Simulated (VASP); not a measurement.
# How strain moves the gap of LaZnSbO, part 5 of 6

How do the gap and the pressure of LaZnSbO answer to a change of volume or shape? All runs use LDA. Left out of this account: at least 1 further run (fields: a reference on another mesh). The start is a computed cell from the Materials Project.

VASP 6.6.1; LDA; plane waves and PAW (La, Zn, Sb, O).

Still holding for the runs below: The k-mesh is coarse for a metal. Spin-orbit coupling is off here; it can split and shift levels that hold much weight on La and Sb by tenths of an eV or more. The electron count would fill whole bands, but the bands touch or overlap. That can be a semimetal, a small gap that the functional closes or, with several bands partly filled, an ordinary metal.

So far, least gap on mesh and path (eV): step 5 (bands, sheared, principal strains -4.2, +1.5, +2.9 %) 0.108.

## Step 7: Bands, volume times 0.92

The cell is scaled evenly once more. A prediction first. A least-squares parabola for the 4 pressures of evenly scaled cells so far, P = -5.82 -70.8 t +161 t² GPa with t = ln(V/V₁) and V₁ the volume at scale 1, gives 1.20 GPa at t = -0.0834.

The input, INCAR:

```
SYSTEM = LaZnSbO
PREC = Accurate
ENCUT = 520
EDIFF = 1E-06
NELM = 100
ISMEAR = -1
SIGMA = 0.05
LREAL = .FALSE.
ALGO = Normal
GGA = CA
NBANDS = 54
LASPH = .TRUE.
LORBIT = 11
LWAVE = .FALSE.
LCHARG = .FALSE.
KPAR = 8
```

The input, POSCAR:

```
LaZnSbO
1.0
    4.1298990698      0.0000000000      0.0000000000
    0.0000000000      4.1298990698      0.0000000000
    0.0000000000      0.0000000000      9.4011359902
La Zn Sb O
2 2 2 2
Direct
    0.0000000000      0.5000000000      0.8806920000
    0.5000000000      0.0000000000      0.1193080000
    0.0000000000      0.0000000000      0.5000000000
    0.5000000000      0.5000000000      0.5000000000
    0.5000000000      0.0000000000      0.6801500000
    0.0000000000      0.5000000000      0.3198500000
    0.5000000000      0.5000000000      0.0000000000
    0.0000000000      0.0000000000      0.0000000000
```

The input, KPOINTS:

```
Automatic mesh
0
Gamma
7 7 3
0 0 0
```

The input, KPOINTS_OPT:

```
Line mode
12
Line-mode
Reciprocal
  0.00000000   0.00000000   0.00000000 GAMMA
  0.00000000   0.50000000   0.00000000 X

  0.00000000   0.50000000   0.00000000 X
  0.50000000   0.50000000   0.00000000 M

  0.50000000   0.50000000   0.00000000 M
  0.00000000   0.00000000   0.00000000 GAMMA

  0.00000000   0.00000000   0.00000000 GAMMA
  0.00000000   0.00000000   0.50000000 Z

  0.00000000   0.00000000   0.50000000 Z
  0.00000000   0.50000000   0.50000000 R

  0.00000000   0.50000000   0.50000000 R
  0.50000000   0.50000000   0.50000000 A

  0.50000000   0.50000000   0.50000000 A
  0.00000000   0.00000000   0.50000000 Z

  0.00000000   0.50000000   0.00000000 X
  0.00000000   0.50000000   0.50000000 R

  0.50000000   0.50000000   0.00000000 M
  0.50000000   0.50000000   0.50000000 A
```

Potentials, in the order of the species: La, Zn, Sb and O (LDA family, release 64).

Run with:

```
mpirun -np 8 vasp_std
```

What it wrote:

```text
[... set-up lines as in an earlier step ...]
 entering main loop
       N       E                     dE             d eps       ncg     rms          rms(c)
DAV:   1     0.669962500675E+03    0.66996E+03   -0.25000E+04  2192   0.178E+03
DAV:   2     0.126292023698E+03   -0.54367E+03   -0.46072E+03  2240   0.346E+02
DAV:   3    -0.375557059698E+02   -0.16385E+03   -0.15018E+03  2576   0.182E+02
DAV:   4    -0.563954025654E+02   -0.18840E+02   -0.18323E+02  3310   0.620E+01
DAV:   5    -0.574188214152E+02   -0.10234E+01   -0.10144E+01  3944   0.147E+01    0.148E+01
DAV:   6    -0.503462081149E+02    0.70726E+01   -0.37127E+01  3816   0.416E+01    0.878E+00
DAV:   7    -0.504456111303E+02   -0.99403E-01   -0.54059E+00  3648   0.140E+01    0.467E+00
DAV:   8    -0.503693239080E+02    0.76287E-01   -0.12101E+00  3504   0.442E+00    0.179E+00
DAV:   9    -0.503125693342E+02    0.56755E-01   -0.20727E-01  3872   0.288E+00    0.616E-01
DAV:  10    -0.503130654473E+02   -0.49611E-03   -0.60366E-02  3632   0.110E+00    0.204E-01
DAV:  11    -0.503132093832E+02   -0.14394E-03   -0.70591E-03  3936   0.470E-01    0.113E-01
DAV:  12    -0.503130999933E+02    0.10939E-03   -0.13236E-03  3472   0.162E-01    0.225E-02
DAV:  13    -0.503131116732E+02   -0.11680E-04   -0.16113E-04  3504   0.651E-02    0.172E-02
DAV:  14    -0.503131097917E+02    0.18815E-05   -0.17687E-05  3864   0.204E-02    0.857E-03
DAV:  15    -0.503131090744E+02    0.71733E-06   -0.54488E-06  3000   0.107E-02
   1 F= -.50313109E+02 E0= -.50310605E+02  d E =-.500786E-02
 Start KPOINTS_OPT (optional k-point list driver)
k-point batch [1-20\108]
       N       E                     dE             ncg
DAV:   1     0.105954535826E+05   -0.14036E+05     2208
DAV:   2    -0.146056562509E+03   -0.10742E+05     2256
DAV:   3    -0.309838160119E+04   -0.29523E+04     2686
DAV:   4    -0.342344774215E+04   -0.32507E+03     3420
DAV:   5    -0.344314321192E+04   -0.19695E+02     4176
DAV:   6    -0.344442803199E+04   -0.12848E+01     3656
DAV:   7    -0.344450627441E+04   -0.78242E-01     4144
DAV:   8    -0.344451219464E+04   -0.59202E-02     3640
DAV:   9    -0.344451254532E+04   -0.35068E-03     4136
DAV:  10    -0.344451257541E+04   -0.30086E-04     3216
DAV:  11    -0.344451257700E+04   -0.15946E-05     2152
DAV:  12    -0.344451257717E+04   -0.16746E-06     1552
[...]
k-point batch [101-108\108]
       N       E                     dE             ncg
DAV:   1     0.266279499819E+05   -0.14698E+05      864
DAV:   2     0.224409995051E+05   -0.41870E+04      880
DAV:   3     0.212971358372E+05   -0.11439E+04     1092
DAV:   4     0.211544367170E+05   -0.14270E+03     1270
DAV:   5     0.211468361327E+05   -0.76006E+01     1576
DAV:   6     0.211462737067E+05   -0.56243E+00     1512
DAV:   7     0.211462396340E+05   -0.34073E-01     1592
DAV:   8     0.211462372642E+05   -0.23697E-02     1520
DAV:   9     0.211462371355E+05   -0.12871E-03     1576
DAV:  10     0.211462371260E+05   -0.95440E-05     1320
DAV:  11     0.211462371256E+05   -0.43546E-06      880
```

The job ended after 74 s (8 MPI ranks of Intel Xeon 6975P-C (Granite Rapids), shared host; peak memory 3.6 GiB; 9.8 min of CPU time).

OUTCAR, selected parts (step 7):

```text
   ENCUT  =  520.0 eV  38.22 Ry    6.18 a.u.   7.68  7.68 17.48*2*pi/ulx,y,z

   NELECT =      68.0000    total number of electrons

 E-fermi :   7.5937

 k-point     1 :       0.0000    0.0000    0.0000
  band No.  band energies     occupation
    ...
     31       5.3914      2.00000
     32       6.6694      2.00000
     33       7.4555      1.88145
     34       7.5684      1.24854
     35       7.5684      1.24854
     36       8.7443      0.00000
     37       9.1103      0.00000
     38       9.2623      0.00000
     39       9.3932      0.00000
     40       9.5867      0.00000
    ...

  Total        1.7132996      1.7132996      0.5649276      0.0000000      0.0000000      0.0000000
  in kB       17.1192481     17.1192481      5.6447432      0.0000000      0.0000000      0.0000000
  external PRESSURE =      13.2944131 kB  Pullay stress =       0.0000000 kB

 POSITION                                       TOTAL-FORCE (eV/Angst)
 -----------------------------------------------------------------------------------
      0.00000      2.06495      8.27951        -0.000000      0.000000     -0.616269
      2.06495      0.00000      1.12163         0.000000      0.000000      0.616269
      0.00000      0.00000      4.70057         0.000000      0.000000      0.000000
      2.06495      2.06495      4.70057         0.000000     -0.000000      0.000000
      2.06495      0.00000      6.39418         0.000000     -0.000000      0.115476
      0.00000      2.06495      3.00695         0.000000      0.000000     -0.115476
      2.06495      2.06495      0.00000         0.000000      0.000000      0.000000
      0.00000      0.00000      0.00000         0.000000     -0.000000      0.000000
 -----------------------------------------------------------------------------------
    total drift:                                0.000000      0.000000      0.000000

  FREE ENERGIE OF THE ION-ELECTRON SYSTEM (eV)
  ---------------------------------------------------
  free  energy   TOTEN  =       -50.3131090744 eV

  energy  without entropy=      -50.3081012134  energy(sigma->0) =      -50.31060514

[... 4 parts as in an earlier step ...]

[... 12 further parts left out ...]
```

This step gave:

| Quantity | Value |
| --- | --- |
| free energy (TOTEN) | -50.3131 eV |
| energy at zero smearing | -50.3106 eV |
| Fermi energy | 7.594 eV |
| pressure | 1.329 GPa |

The electronic bands at the labelled points (eV, zero at the Fermi level; # counts the bands kept in this run):

| point | #19 | #20 | #21 | #22 | #23 | #24 | #25 | #26 |
| --- | --- | --- | --- | --- | --- | --- | --- | --- |
| Γ | -2.20 | -0.92 | -0.14 | -0.03 | -0.03 | 1.15 | 1.52 | 1.67 |
| 0.55 of the way | -2.12 | -1.70 | -1.52 | -0.18 | 0.99 | 1.46 | 1.83 | 1.97 |
| X | -2.28 | -2.28 | -0.82 | -0.82 | 1.48 | 1.48 | 1.61 | 1.61 |
| 0.45 of the way | -2.61 | -2.61 | -2.20 | -2.20 | 1.05 | 1.05 | 1.40 | 1.40 |
| M | -3.47 | -3.47 | -3.08 | -3.08 | 0.67 | 0.67 | 0.87 | 0.87 |
| 0.55 of the way | -3.40 | -2.00 | -1.66 | -1.63 | 1.39 | 1.61 | 1.62 | 1.94 |
| Γ | -2.20 | -0.92 | -0.14 | -0.03 | -0.03 | 1.15 | 1.52 | 1.67 |
| 0.45 of the way | -2.17 | -1.32 | -0.09 | -0.09 | -0.08 | 1.18 | 1.26 | 1.67 |
| Z | -2.12 | -1.90 | -0.16 | -0.16 | 0.01 | 1.01 | 1.24 | 1.67 |
| 0.55 of the way | -1.84 | -1.57 | -1.49 | -0.38 | 1.07 | 1.26 | 1.68 | 1.77 |
| R | -1.99 | -1.99 | -0.79 | -0.79 | 1.25 | 1.25 | 1.71 | 1.71 |
| 0.55 of the way | -3.04 | -3.04 | -2.49 | -2.49 | 1.17 | 1.17 | 1.46 | 1.46 |
| A | -3.46 | -3.46 | -2.95 | -2.95 | 0.78 | 0.78 | 1.31 | 1.31 |
| 0.55 of the way | -3.52 | -2.02 | -1.47 | -1.32 | 1.33 | 1.49 | 1.49 | 1.96 |
| Z | -2.12 | -1.90 | -0.16 | -0.16 | 0.01 | 1.01 | 1.24 | 1.67 |
| jump to X | -2.28 | -2.28 | -0.82 | -0.82 | 1.48 | 1.48 | 1.61 | 1.61 |
| 0.45 of the way | -2.16 | -2.16 | -0.81 | -0.81 | 1.39 | 1.39 | 1.64 | 1.64 |
| R | -1.99 | -1.99 | -0.79 | -0.79 | 1.25 | 1.25 | 1.71 | 1.71 |
| jump to M | -3.47 | -3.47 | -3.08 | -3.08 | 0.67 | 0.67 | 0.87 | 0.87 |
| 0.45 of the way | -3.47 | -3.47 | -3.02 | -3.02 | 0.72 | 0.72 | 1.02 | 1.02 |
| A | -3.46 | -3.46 | -2.95 | -2.95 | 0.78 | 0.78 | 1.31 | 1.31 |

Of the projections kept (La, Zn, Sb, O), the largest for each band there, as a share of the weight inside these atoms' spheres; weight between the spheres isn't counted:

| point | #19 | #20 | #21 | #22 | #23 | #24 | #25 | #26 |
| --- | --- | --- | --- | --- | --- | --- | --- | --- |
| Γ | Sb 0.53 | Sb 0.52 | Zn 0.80 | Sb 0.68 | Sb 0.68 | La 0.36 | La 0.85 | La 1.00 |
| X | Sb 0.55 | Sb 0.55 | Sb 0.61 | Sb 0.61 | La 0.81 | La 0.81 | La 0.56 | La 0.56 |
| M | Sb 0.60 | Sb 0.60 | Sb 0.47 | Sb 0.47 | La 0.49 | La 0.49 | La 0.54 | La 0.54 |
| Γ | Sb 0.53 | Sb 0.52 | Zn 0.80 | Sb 0.68 | Sb 0.68 | La 0.36 | La 0.85 | La 1.00 |
| Z | Sb 0.49 | Sb 0.62 | Sb 0.69 | Sb 0.69 | Zn 0.85 | La 0.86 | La 0.47 | La 1.00 |
| R | Sb 0.56 | Sb 0.56 | Sb 0.61 | Sb 0.61 | La 0.65 | La 0.65 | La 0.75 | La 0.75 |

Force by atom:

| atom | x (eV/Å) | y (eV/Å) | z (eV/Å) | size |
| --- | --- | --- | --- | --- |
| La1 | 0.000 | 0.000 | -0.616 | 0.616 |
| La2 | 0.000 | 0.000 | 0.616 | 0.616 |
| Zn3 | 0.000 | 0.000 | 0.000 | 0.000 |
| Zn4 | 0.000 | 0.000 | 0.000 | 0.000 |
| Sb5 | 0.000 | 0.000 | 0.115 | 0.115 |
| Sb6 | 0.000 | 0.000 | -0.115 | 0.115 |
| O7 | 0.000 | 0.000 | 0.000 | 0.000 |
| O8 | 0.000 | 0.000 | 0.000 | 0.000 |

There is no gap at this level; the bands overlap by 0.06 eV. Semilocal levels underestimate gaps, so a small one may be lost here. The pressure is 1.33 GPa. The parabola predicted 1.20 GPa, -0.12 GPa off.

## Step 8: Bands, atoms displaced by up to 0.03 Å

In the first cell the atoms are moved off their sites at random; since the same shifts repeat in every cell, this is a frozen displacement of whole sublattices.

INCAR is that of step 7.

The input, POSCAR:

```
LaZnSbO
1.0
    4.2462950000      0.0000000000      0.0000000000
    0.0000000000      4.2462950000      0.0000000000
    0.0000000000      0.0000000000      9.6660950000
La Zn Sb O
2 2 2 2
Direct
   -0.0009090000      0.4974910000      0.8817510000
    0.4969280000     -0.0021700000      0.1201900000
    0.0028230000      0.0015240000      0.4983040000
    0.4980020000      0.4983030000      0.5009300000
    0.5010930000     -0.0023740000      0.6816960000
   -0.0021530000      0.5027140000      0.3219700000
    0.4967410000      0.5010560000     -0.0001950000
   -0.0003190000      0.0032720000      0.0004550000
```

KPOINTS is that of step 7.

KPOINTS_OPT is that of step 7.

Run with:

```
mpirun -np 8 vasp_std
```

What it wrote:

```text
[... set-up lines as in an earlier step ...]
 entering main loop
       N       E                     dE             d eps       ncg     rms          rms(c)
DAV:   1     0.659330174439E+03    0.65933E+03   -0.25118E+04  8054   0.173E+03
DAV:   2     0.124488401809E+03   -0.53484E+03   -0.45690E+03  8426   0.338E+02
DAV:   3    -0.370122721949E+02   -0.16150E+03   -0.14882E+03  9590   0.178E+02
DAV:   4    -0.556846497902E+02   -0.18672E+02   -0.18180E+02 12302   0.600E+01
DAV:   5    -0.567140312539E+02   -0.10294E+01   -0.10231E+01 14592   0.145E+01    0.140E+01
DAV:   6    -0.502952184122E+02    0.64188E+01   -0.35559E+01 14264   0.352E+01    0.808E+00
DAV:   7    -0.502318651342E+02    0.63353E-01   -0.45042E+00 13504   0.121E+01    0.417E+00
DAV:   8    -0.501273178645E+02    0.10455E+00   -0.92091E-01 12792   0.392E+00    0.134E+00
DAV:   9    -0.500928028021E+02    0.34515E-01   -0.18648E-01 14528   0.218E+00    0.396E-01
DAV:  10    -0.500946941585E+02   -0.18914E-02   -0.27572E-02 11776   0.866E-01    0.166E-01
DAV:  11    -0.500948927649E+02   -0.19861E-03   -0.32005E-03 14848   0.318E-01    0.898E-02
DAV:  12    -0.500948898774E+02    0.28874E-05   -0.80803E-04 14392   0.201E-01    0.277E-02
DAV:  13    -0.500948854270E+02    0.44505E-05   -0.80695E-05 13008   0.848E-02    0.101E-02
DAV:  14    -0.500948860401E+02   -0.61311E-06   -0.23138E-05 12912   0.207E-02    0.330E-03
DAV:  15    -0.500948860842E+02   -0.44087E-07   -0.19927E-06  6712   0.847E-03
   1 F= -.50094886E+02 E0= -.50092222E+02  d E =-.532775E-02
 Start KPOINTS_OPT (optional k-point list driver)
k-point batch [1-74\108]
       N       E                     dE             ncg
DAV:   1     0.344014586904E+05   -0.55174E+05     8076
DAV:   2    -0.456854849843E+04   -0.38970E+05     8270
DAV:   3    -0.151802348290E+05   -0.10612E+05     9964
DAV:   4    -0.164259301934E+05   -0.12457E+04    12434
DAV:   5    -0.164985550716E+05   -0.72625E+02    15312
DAV:   6    -0.165029712381E+05   -0.44162E+01    13840
DAV:   7    -0.165032371072E+05   -0.26587E+00    15280
DAV:   8    -0.165032544072E+05   -0.17300E-01    13928
DAV:   9    -0.165032553348E+05   -0.92765E-03    15192
DAV:  10    -0.165032554016E+05   -0.66758E-04    11136
DAV:  11    -0.165032554052E+05   -0.36246E-05     7496
DAV:  12    -0.165032554058E+05   -0.54697E-06     5808
k-point batch [75-108\108]
       N       E                     dE             ncg
DAV:   1     0.566381078480E+05   -0.41980E+05     3700
DAV:   2     0.389216705710E+05   -0.17716E+05     3780
DAV:   3     0.340376467911E+05   -0.48840E+04     4622
DAV:   4     0.334745442727E+05   -0.56310E+03     5522
DAV:   5     0.334406536637E+05   -0.33891E+02     6994
DAV:   6     0.334386265509E+05   -0.20271E+01     6368
DAV:   7     0.334385041489E+05   -0.12240E+00     7016
DAV:   8     0.334384958767E+05   -0.82722E-02     6440
DAV:   9     0.334384954488E+05   -0.42794E-03     6920
DAV:  10     0.334384954163E+05   -0.32529E-04     5104
DAV:  11     0.334384954145E+05   -0.17742E-05     3672
DAV:  12     0.334384954142E+05   -0.28575E-06     2704
```

Run time: 1.8 min. Hardware: 8 MPI ranks; peak memory 8.3 GiB.

[end of part 5 of 6]

[Lines on the potential files, build, host, timing and source positions are cut from VASP's logs without a mark.]

[Logs are printed without paths, hosts, clocks, repeated set-up lines and the standing remarks that a program may print on its own settings, such as how far it seeks lower states.]

[Hosts, paths, dates, database ids (printed as entryN), source tags and the programs' standing remarks are cut or masked in the printed files.]

[A measured line is paired with the nearest computed mode of its activity, which favours agreement.]

[In band tables of VASP the shares of atoms and orbitals are scaled to a sum of 1 inside the atoms' spheres.]
